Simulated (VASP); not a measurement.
# SrMg3 (P-6m2) in VASP: single point with r2SCAN

Aim: the single point of SrMg3 with r2SCAN.

All numbers are computed with VASP 6.6.1; they aren't measurements. Logs are shortened: lines on timing, memory, paths and dates and some standing lists are left out, and cuts for length are marked.

## Step 1: The cell of the first run

Symmetry: P-6m2, No. 187, hexagonal system. The conventional cell has a = 3.569 Å, b = 3.569 Å, c = 10.942 Å, α = 90.00°, β = 90.00°, γ = 120.00°. Within 4.7 Å of Sr (site symmetry -6m2) lie 6 Sr at 3.57 Å and 6 Mg at 3.62 Å. Within 4.3 Å of Mg (site symmetry -6m2) lie 12 Mg at 3.24 to 3.57 Å. Within 4.3 Å of Mg (site symmetry 3m) lie 9 Mg at 3.24 to 3.57 Å and 3 Sr at 3.62 Å.

## Step 2: Single point, r2SCAN

Input file POSCAR:

```
SrMg3
1.0
    3.5686817700      0.0000000000      0.0000000000
   -1.7843408800      3.0905690700      0.0000000000
    0.0000000000      0.0000000000     10.9423930000
Sr Mg
1 3
Direct
    0.6666666688      0.3333333301      0.5000000000
    0.6666666688      0.3333333301      0.0000000000
    0.0000000000      0.0000000000      0.2281799996
    0.0000000000      0.0000000000      0.7718200004
```

Input file INCAR.step1:

```
SYSTEM = SrMg3
PREC = Accurate
ENCUT = 520
ISMEAR = 0
SIGMA = 0.1
LREAL = .FALSE.
LASPH = .TRUE.
NELM = 80
NBANDS = 16
GGA = PE
ALGO = Normal
EDIFF = 1E-4
LWAVE = .TRUE.
LCHARG = .FALSE.
```

Input file INCAR.step2:

```
SYSTEM = SrMg3
PREC = Accurate
ENCUT = 520
EDIFF = 1E-6
ISMEAR = 0
SIGMA = 0.1
LREAL = .FALSE.
LASPH = .TRUE.
NELM = 80
ALGO = Normal
ISIF = 2
LWAVE = .FALSE.
LCHARG = .FALSE.
METAGGA = R2SCAN
LMIXTAU = .TRUE.
NBANDS = 16
ISTART = 1
```

Input file KPOINTS:

```
regular mesh
0
G
  8 8 2
  0 0 0
```

Potentials or basis: VASP PAW PBE potentials, release 64 (Sr_sv, Mg).

Launch:

```console
> cat potpaw_PBE.64/Sr_sv/POTCAR potpaw_PBE.64/Mg/POTCAR > POTCAR
> cp INCAR.step1 INCAR
> mpirun -np 1 vasp_std > vasp.out
> cp INCAR.step2 INCAR
> mpirun -np 1 vasp_std > vasp.out
```

OUTCAR:

```text
SYSTEM = SrMg3
   PREC = Accurate
   ENCUT = 520
   EDIFF = 1E-6
   ISMEAR = 0
   LREAL = .FALSE.
   LASPH = .TRUE.
   NELM = 80
   ISIF = 2
   METAGGA = R2SCAN
   ISTART = 1

 ion  position               nearest neighbor table
   1  0.667  0.333  0.500-   3 3.62   4 3.62   3 3.62   4 3.62   3 3.62   4 3.62
   2  0.667  0.333  0.000-   3 3.24   4 3.24   3 3.24   4 3.24   3 3.24   4 3.24
   3  0.000  0.000  0.228-   2 3.24   2 3.24   2 3.24   1 3.62   1 3.62   1 3.62
   4  0.000  0.000  0.772-   2 3.24   2 3.24   2 3.24   1 3.62   1 3.62   1 3.62

  LATTYP: Found a hexagonal cell.
 ALAT       =     3.5686817700
 C/A-ratio  =     3.0662282897

  Lattice vectors:

 A1 = (   3.5686817700,   0.0000000000,   0.0000000000)
 A2 = (  -1.7843408800,   3.0905690700,   0.0000000000)
 A3 = (   0.0000000000,   0.0000000000,  10.9423930000)

Analysis of symmetry for initial positions (statically):
=====================================================================
 Subroutine PRICEL returns:
 Original cell was already a primitive cell.

 Routine SETGRP: Setting up the symmetry group for a
 hexagonal supercell.

 Subroutine GETGRP returns: Found 12 space group operations
 (whereof 12 operations were pure point group operations)
 out of a pool of 24 trial point group operations.

The static configuration has the point symmetry D_3h.

Analysis of symmetry for dynamics (positions and initial velocities):
=====================================================================
 Subroutine PRICEL returns:
 Original cell was already a primitive cell.

 Routine SETGRP: Setting up the symmetry group for a
 hexagonal supercell.

 Subroutine GETGRP returns: Found 12 space group operations
 (whereof 12 operations were pure point group operations)
 out of a pool of 24 trial point group operations.

The dynamic configuration has the point symmetry D_3h.

 Subroutine INISYM returns: Found 12 space group operations
 (whereof 12 operations are pure point group operations),
 and found     1 'primitive' translations

----------------------------------------------------------------------------------------

                                     Primitive cell

  volume of cell :     120.6865

  direct lattice vectors                    reciprocal lattice vectors
     3.568681770  0.000000000  0.000000000     0.280215515  0.161782503  0.000000000
    -1.784340880  3.090569070  0.000000000     0.000000000  0.323565006  0.000000000
     0.000000000  0.000000000 10.942393000     0.000000000  0.000000000  0.091387688

  length of vectors
     3.568681770  3.568681767 10.942393000     0.323565006  0.323565006  0.091387688

  position of ions in fractional coordinates (direct lattice)
     0.666666669  0.333333330  0.500000000
     0.666666669  0.333333330  0.000000000
     0.000000000  0.000000000  0.228180000
     0.000000000  0.000000000  0.771820000

  ion indices of the primitive-cell ions
   primitive index   ion index
                 1           1
                 2           2
                 3           3
                 4           4

----------------------------------------------------------------------------------------

 KPOINTS: regular mesh

Automatic generation of k-mesh.
 Grid dimensions read from file:
 generate k-points for:    8    8    2

 Generating k-lattice:

  Cartesian coordinates                     Fractional coordinates (reciprocal lattice)
     0.035026939  0.020222813  0.000000000     0.125000000  0.000000000  0.000000000
     0.000000000  0.040445626  0.000000000     0.000000000  0.125000000  0.000000000
     0.000000000  0.000000000  0.045693844     0.000000000  0.000000000  0.500000000

  Length of vectors
     0.040445626  0.040445626  0.045693844

  Shift w.r.t. Gamma in fractional coordinates (k-lattice)
     0.000000000  0.000000000  0.000000000

 Subroutine IBZKPT returns following result:
 ===========================================

 Found     20 irreducible k-points:

 Following reciprocal coordinates:
            Coordinates               Weight
  0.000000  0.000000  0.000000      1.000000
  0.125000  0.000000  0.000000      6.000000
  0.250000  0.000000  0.000000      6.000000
  0.375000  0.000000  0.000000      6.000000
  0.500000  0.000000  0.000000      3.000000
  0.125000  0.125000  0.000000      6.000000
[... 12 lines left out ...]
  0.250000  0.250000  0.500000      6.000000
  0.375000  0.250000  0.500000      6.000000
   k-points           NKPTS =     20   k-points in BZ     NKDIM =     20   number of bands    NBANDS=     16
   number of dos      NEDOS =    301   number of ions     NIONS =      4
   total plane-waves  NPLWV =  65856
   dimension x,y,z NGX =    28 NGY =   28 NGZ =   84
   dimension x,y,z NGXF=    56 NGYF=   56 NGZF=  168
   ions per type =               1   3
   NGX,Y,Z   is equivalent  to a cutoff of  13.04, 13.04, 12.76 a.u.
   NGXF,Y,Z  is equivalent  to a cutoff of  26.09, 26.09, 25.52 a.u.
 SYSTEM =  SrMg3
   PREC   = accura    normal or accurate (medium, high low for compatibility)
   ISTART =      1    job   : 0-new  1-cont  2-samecut
   ICHARG =      0    charge: 1-file 2-atom 10-const
   ISPIN  =      1    spin polarized calculation?
   LNONCOLLINEAR =      F non collinear calculations
   LSORBIT =      F    spin-orbit coupling
   LASPH  =      T    aspherical Exc in radial PAW
   ENCUT  =  520.0 eV  38.22 Ry    6.18 a.u.   6.64  6.64 20.35*2*pi/ulx,y,z
   NELM   =     80;   NELMIN=  2; NELMDL=  0     # of ELM steps
   EDIFF  = 0.1E-05   stopping-criterion for ELM
   LREAL  =      F    real-space projection
   EDIFFG = 0.1E-04   stopping-criterion for IOM
   NSW    =      0    number of steps for IOM
   IBRION =     -1    ionic relax: 0-MD 1-quasi-New 2-CG
   NFREE  =      0    steps in history (QN), initial steepest desc. (CG)
   ISIF   =      2    stress and relaxation
   ISYM   =      2    0-nonsym 1-usesym 2-fastsym
   POTIM  = 0.5000    time-step for ionic-motion
   TEBEG  =    0.0;   TEEND  =   0.0 temperature during run
   PSTRESS=    0.0 pullay stress
   NELECT =      16.0000    total number of electrons
   NUPDOWN=      -1.0000    fix difference up-down
   EMIN   =  10.00;   EMAX   =-10.00  energy-range for DOS
   EFERMI =   0.00;   METHOD = LEGACY
   ISMEAR =     0;   SIGMA  =   0.10  broadening in eV -4-tet -1-fermi 0-gaus
   EFERMI_NEDOS =   21; number of points for ismear=-14 and -15
   IALGO  =     38    algorithm
   IMIX   =      4    mixing-type and parameters
     AMIX     =   0.40;   BMIX     =  1.00
     AMIX_MAG =   1.60;   BMIX_MAG =  1.00
  volume/ion in A,a.u.               =      30.17       203.61
  Fermi-wavevector in a.u.,A,eV,Ry     =   0.834761  1.577469  9.480884  0.696825
  Thomas-Fermi vector in A             =   1.948206
   LORBIT       =      0    0 simple, 1 ext, 2 COOP (PROOUT), +10 PAW based schemes
   METAGGA = R2SCAN    functional components
   LHFCALC =     F    Hartree Fock is set to
   AEXX    =    0.0000 exact exchange contribution
   IVDW    =     0    specifies the selected vdW correction
   LEPSILON=     F    determine dielectric tensor
   LRPA    =     F    only Hartree local field effects (RPA)
 non-spin polarized calculation
 Gauss-broadening in eV      SIGMA  =   0.10
  energy-cutoff  :      520.00
  volume of cell :      120.69
 maximum number of plane-waves:      3317
 NGX is ok and might be reduce to    28
   NGX = 13   NGY = 13   NGZ = 41

 number of electron      16.0000000 magnetization

 Free energy of the ion-electron system (eV)
  ---------------------------------------------------
  ext. energy  EPLUGINS =         0.00000000
  ---------------------------------------------------
  free energy    TOTEN  =       -26.74938586 eV

  energy without entropy =      -26.73815128  energy(sigma->0) =      -26.74376857

 E-fermi :   2.0361     XC(G=0):  -8.6501

 val. band max:        2.0281110300   @ k =   0.2500   0.0000   0.0000
 cond. band min:       2.1727932731   @ k =   0.5000   0.0000   0.5000
 fundamental gap:      0.1446822432
 Fermi energy:         2.0361489888

 k-point     1 :       0.0000    0.0000    0.0000
  band No.  band energies     occupation
      1     -35.2944      2.00000
      2     -16.6550      2.00000
      3     -16.3817      2.00000
      4     -16.3817      2.00000
      5      -4.1413      2.00000
      6      -2.6506      2.00000
[... 8 lines left out ...]
     15       8.2424      0.00000
     16      11.1908      0.00000

 k-point     2 :       0.1250    0.0000    0.0000
  band No.  band energies     occupation
      1     -35.2803      2.00000
      2     -16.6329      2.00000
      3     -16.5105      2.00000
      4     -16.4093      2.00000
      5      -3.8730      2.00000
      6      -2.4074      2.00000
[... 8 lines left out ...]
     15       8.3845      0.00000
     16       9.1316      0.00000

 k-point     3 :       0.2500    0.0000    0.0000
  band No.  band energies     occupation
      1     -35.2459      2.00000
      2     -16.8083      2.00000
      3     -16.5789      2.00000
      4     -16.4751      2.00000
      5      -3.0773      2.00000
      6      -1.6868      2.00000
[... 8 lines left out ...]
     15       7.1418      0.00000
     16       7.4692      0.00000

 k-point     4 :       0.3750    0.0000    0.0000
  band No.  band energies     occupation
      1     -35.2112      2.00000
      2     -17.0900      2.00000
      3     -16.5396      2.00000
      4     -16.5241      2.00000
      5      -1.7750      2.00000
      6      -0.5246      2.00000
[... 8 lines left out ...]
     15       6.6850      0.00000
     16       7.8535      0.00000
[... 248 lines left out ...]
 k-point    18 :       0.3750    0.1250    0.5000
  band No.  band energies     occupation
      1     -35.1967      2.00000
      2     -17.1398      2.00000
      3     -16.6374      2.00000
      4     -16.5014      2.00000
      5      -0.7240      2.00000
      6       0.2613      2.00000
[... 8 lines left out ...]
     15       6.2879      0.00000
     16       6.8147      0.00000

 k-point    19 :       0.2500    0.2500    0.5000
  band No.  band energies     occupation
      1     -35.1968      2.00000
      2     -17.0511      2.00000
      3     -16.7347      2.00000
      4     -16.5015      2.00000
      5      -0.9709      2.00000
      6       0.0572      2.00000
[... 8 lines left out ...]
     15       5.2859      0.00000
     16       5.6675      0.00000

 k-point    20 :       0.3750    0.2500    0.5000
  band No.  band energies     occupation
      1     -35.1865      2.00000
      2     -17.0561      2.00000
      3     -16.8337      2.00000
      4     -16.4853      2.00000
      5       0.6613      2.00000
      6       0.8793      2.00000
[... 8 lines left out ...]
     15       5.4629      0.00000
     16       5.6743      0.00000

------------------------ aborting loop because EDIFF is reached ----------------------------------------

  FORCE on cell =-STRESS in cart. coord.  units (eV):
  Direction    XX          YY          ZZ          XY          YZ          ZX
  --------------------------------------------------------------------------------------
  -------------------------------------------------------------------------------------
  Total       -0.3744977     -0.3744977     -0.1209338     -0.0000000      0.0000000      0.0000000
  in kB       -4.9716569     -4.9716569     -1.6054601     -0.0000000      0.0000000      0.0000000
  external PRESSURE =      -3.8495913 kB  Pullay stress =       0.0000000 kB

 VOLUME and BASIS-vectors are now :
 -----------------------------------------------------------------------------
  energy-cutoff  :      520.00
  volume of cell :      120.69
      direct lattice vectors                 reciprocal lattice vectors
     3.568681770  0.000000000  0.000000000     0.280215515  0.161782503  0.000000000
    -1.784340880  3.090569070  0.000000000     0.000000000  0.323565006  0.000000000
     0.000000000  0.000000000 10.942393000     0.000000000  0.000000000  0.091387688

 POSITION                                       TOTAL-FORCE (eV/Angst)
 -----------------------------------------------------------------------------------
      1.78434      1.03019      5.47120         0.000000     -0.000000      0.000000
      1.78434      1.03019      0.00000        -0.000000     -0.000000      0.000000
      0.00000      0.00000      2.49684        -0.000000      0.000000     -0.038985
      0.00000      0.00000      8.44556        -0.000000      0.000000      0.038985
 -----------------------------------------------------------------------------------
    total drift:                               -0.000011      0.000008     -0.000000

  FREE ENERGIE OF THE ION-ELECTRON SYSTEM (eV)
  ---------------------------------------------------
  free  energy   TOTEN  =       -26.7493858650 eV

  energy  without entropy=      -26.7381512798  energy(sigma->0) =      -26.74376857
```

Wall time 2 min (1 thread of Intel Xeon Platinum 8375C at 2.90GHz (Ice Lake), shared host); peak memory 0.29 GiB.

What came out:

| Property | Result |
| --- | --- |
| Free energy | -26.7494 eV |
| Pressure | -0.4 GPa |
| Largest force | 0.039 eV/Å |
| Band gap on the k mesh | zero (band 8 reaches 2.60 eV, above the bottom of band 9 at 1.47 eV) |

Forces in eV/Å, atoms in the order of the input:
```
Sr   0.000  0.000  0.000
Mg   0.000  0.000  0.000
Mg   0.000  0.000 -0.039
Mg   0.000  0.000  0.039
```

Caveat: the PAW data sets were made with another functional, which shifts forces and pressure a little.
